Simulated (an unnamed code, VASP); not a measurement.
# Cross-check of Zn9Cu23 (Cu0.73Zn0.27, face-centred cubic solid solution) between VASP and the unnamed code, part 2 of 2

Aim: how closely do two programs agree when they are given the same cell, functional and k mesh? The cell is invented: As first built, before any earlier steps moved the atoms or strained the cell (in the runner's words): 2x2x2 conventional cells of the Cu type (32 atoms: 23 Cu, 9 Zn); Cu/Zn share their sites, the best of 600 random draws by like-pair counts in two shells; start lattice by linear mixing of the end members' cells; atoms moved at random by 0.02 A. It may not be a known or stable phase. Of the first pair: The structure shown is the start of the unnamed-code relaxation below; VASP solves that cell, so the two are compared at the walk's first step.

VASP 6.6.1 and the unnamed code.

So far. Step 4 (Side by side): The forces differ by 2.9 meV/Å r.m.s., which is 1.5 % of the r.m.s. force of 0.186 eV/Å (both taken over all components).

### 5. The unnamed code: relaxation, PBE

This run makes the geometry at which the two programs are then compared. The cell compared in this pair holds 400.67 Å³, against 405.20 Å³ for the pair before.

The structure compared here is the end of the unnamed-code relaxation.

This is the run of step 2 again, met here at its other cell.

### 6. VASP: single point, PBE, relaxed cell, pair 2

The same cell, functional, mesh and smearing now go to VASP, with its own data sets.

INCAR

```
SYSTEM = Zn9Cu23
PREC = Accurate
ENCUT = 600
EDIFF = 1E-06
NELM = 120
ISMEAR = 1
SIGMA = 0.15
LREAL = Auto
ALGO = Normal
GGA = PE
NBANDS = 212
LASPH = .TRUE.
LORBIT = 11
LWAVE = .FALSE.
LCHARG = .FALSE.
ISIF = 2
GGA_COMPAT = .FALSE.
KPAR = 4
```

POSCAR

```
Zn9Cu23
1.0
    7.3137290000     -0.0068870000     -0.0005520000
   -0.0068870000      7.4479760000     -0.0054170000
   -0.0005520000     -0.0054170000      7.3554460000
Cu Zn
23 9
Direct
    0.9995900000      0.2485600000      0.2533600000
    0.2506600000      0.9983400000      0.2513000000
    0.9984900000      0.9990500000      0.5001400000
    0.2504800000      0.0011300000      0.7503300000
    0.2503100000      0.2459800000      0.4982800000
    0.0002000000      0.5007100000      0.0004700000
    0.9978800000      0.5010400000      0.4997500000
    0.9970800000      0.7477300000      0.7498900000
    0.2505700000      0.4991100000      0.7487100000
    0.5029600000      0.9984300000      0.0010500000
    0.5009700000      0.2468800000      0.2551000000
    0.7477000000      0.9991200000      0.2531700000
    0.5021600000      0.9986100000      0.4992900000
    0.7498300000      0.9982200000      0.7487900000
    0.7501200000      0.2494300000      0.4966600000
    0.5016900000      0.5009200000      0.0000300000
    0.5025300000      0.7501900000      0.2510400000
    0.7476200000      0.4999500000      0.2528300000
    0.7473500000      0.7472200000      0.9992100000
    0.5027600000      0.5007400000      0.5009500000
    0.5049500000      0.7499200000      0.7500300000
    0.7500200000      0.5020700000      0.7494100000
    0.7475300000      0.7497800000      0.5026200000
    0.9956000000      0.9960700000      0.9996200000
    0.2531600000      0.2480000000      0.0035300000
    0.9989500000      0.2535900000      0.7407300000
    0.9911200000      0.7480200000      0.2539300000
    0.2536100000      0.4949200000      0.2558900000
    0.2567300000      0.7486200000      0.9942100000
    0.2535900000      0.7536400000      0.5076400000
    0.7472900000      0.2540700000      0.0075600000
    0.5012000000      0.2492400000      0.7427100000
```

KPOINTS

```
Automatic mesh
0
Gamma
3 3 3
0 0 0
```

The projector-augmented-wave data sets are Cu and Zn (PBE family, release 64).

Command:

```
mpirun -np 4 vasp_std
```

The program printed:

```text
[... set-up lines as in an earlier step ...]
 entering main loop
       N       E                     dE             d eps       ncg     rms          rms(c)
DAV:   1     0.426930803245E+04    0.42693E+04   -0.16007E+05  5936   0.329E+03
DAV:   2     0.810438628436E+03   -0.34589E+04   -0.33549E+04  5936   0.775E+02
DAV:   3    -0.441588778694E+02   -0.85460E+03   -0.81407E+03  5936   0.340E+02
DAV:   4    -0.117516957771E+03   -0.73358E+02   -0.69868E+02  6936   0.126E+02
[...]
DAV:  18    -0.970848836865E+02    0.14139E-06   -0.14331E-05  5792   0.469E-02    0.657E-03
DAV:  19    -0.970848849175E+02   -0.12310E-05   -0.63946E-06  5176   0.259E-02    0.517E-03
DAV:  20    -0.970848844440E+02    0.47347E-06   -0.91446E-07  3184   0.129E-02
   1 F= -.97084884E+02 E0= -.97092197E+02  d E =0.219389E-01
```

Parts of OUTCAR (step 6):

```text
  Total        1.3890188      1.6142526      1.4964388     -0.0299765      0.0104878      0.0200441
  in kB        5.5543490      6.4550043      5.9838955     -0.1198686      0.0419383      0.0801514
  external PRESSURE =       5.9977496 kB  Pullay stress =       0.0000000 kB

 POSITION                                       TOTAL-FORCE (eV/Angst)
 -----------------------------------------------------------------------------------
      7.30888      1.84301      1.86168        -0.001928      0.000120      0.006632
      1.82625      7.43252      1.84288         0.002814      0.002394      0.001418
      7.29553      7.43131      3.67279        -0.002344      0.003470      0.000191
      1.83152      0.00263      5.51887         0.002250     -0.003889     -0.003103
      1.82873      1.82763      3.66360         0.000623     -0.002856     -0.004614
     -0.00199      3.72927      0.00074        -0.002268      0.000837     -0.000425
      7.29450      3.72215      3.67262        -0.004171     -0.003250      0.002042
      7.28681      5.55815      5.51117        -0.004323     -0.001555     -0.001066
      1.82875      3.71158      5.50425         0.001504      0.003442     -0.001561
      3.67164      7.43281      0.00204         0.002164     -0.001254      0.000854
      3.66212      1.83392      1.87476         0.001536     -0.002181      0.007031
      5.46145      7.43490      1.85635        -0.003529      0.000212      0.002321
      3.66551      7.43146      3.66681         0.002616      0.001085     -0.001473
      5.47677      7.42550      5.50186        -0.002936     -0.003128     -0.002537
[...]
-----------------------------------------------------------------------------------
    total drift:                               -0.000185      0.012635      0.003700

  FREE ENERGIE OF THE ION-ELECTRON SYSTEM (eV)
  ---------------------------------------------------
  free  energy   TOTEN  =       -97.0848844440 eV

  energy  without entropy=      -97.1068233330  energy(sigma->0) =      -97.09219741

[... 1 part as in an earlier step ...]

[... 2 further parts left out ...]
[key lines of the parts left out:]
E-fermi :   6.3191
```

The run ends at a pressure of 0.60 GPa, with forces up to 0.012 eV/Å.

### 7. Differences

What differs besides the data sets and the points named for the pairs above, as far as they apply: the data sets hold 545 valence electrons in the unnamed code (on its default PAW (the set named soft_2) files) and 361 in VASP; the cutoff is 420 eV in the unnamed code and 600 eV in VASP (PREC = Accurate, projectors in real space); the unnamed code's pressure holds a Pulay correction, VASP's none. Total energies have different zeros and are not compared.

Both answers:

| quantity | unnamed code | VASP | difference |
| --- | --- | --- | --- |
| pressure (GPa) | 0.02 | 0.60 | -0.58 |

The largest component of a force difference here is 11 meV/Å.

### 8. What came out

```json
{
  "r.m.s. force difference (single point, PBE, start cell, pair 1)": "2.9 meV/Å",
  "difference in pressure (single point, PBE, relaxed cell, pair 2)": "-0.58 GPa"
}
```

In words: The difference in pressure is -0.58 GPa (single point, PBE, relaxed cell, pair 2), within the 1 GPa picked in this series as the mark of a large difference. The data sets hold unlike numbers of valence electrons (545 in the unnamed code and 361 in VASP), so part of the differences may come from the potentials. How closely two codes agree says nothing of how well the functional describes the real material.

[Lines on the potential files, build, host, timing and source positions are cut from VASP's logs without a mark.]

[Logs are printed without paths, hosts, clocks, repeated set-up lines and the standing remarks that a program may print on its own settings, such as how far it seeks lower states.]

[Hosts, paths, dates, database ids (printed as entryN), source tags and the programs' standing remarks are cut or masked in the printed files.]

[VASP runs that did not converge can be left out without a line of their own.]
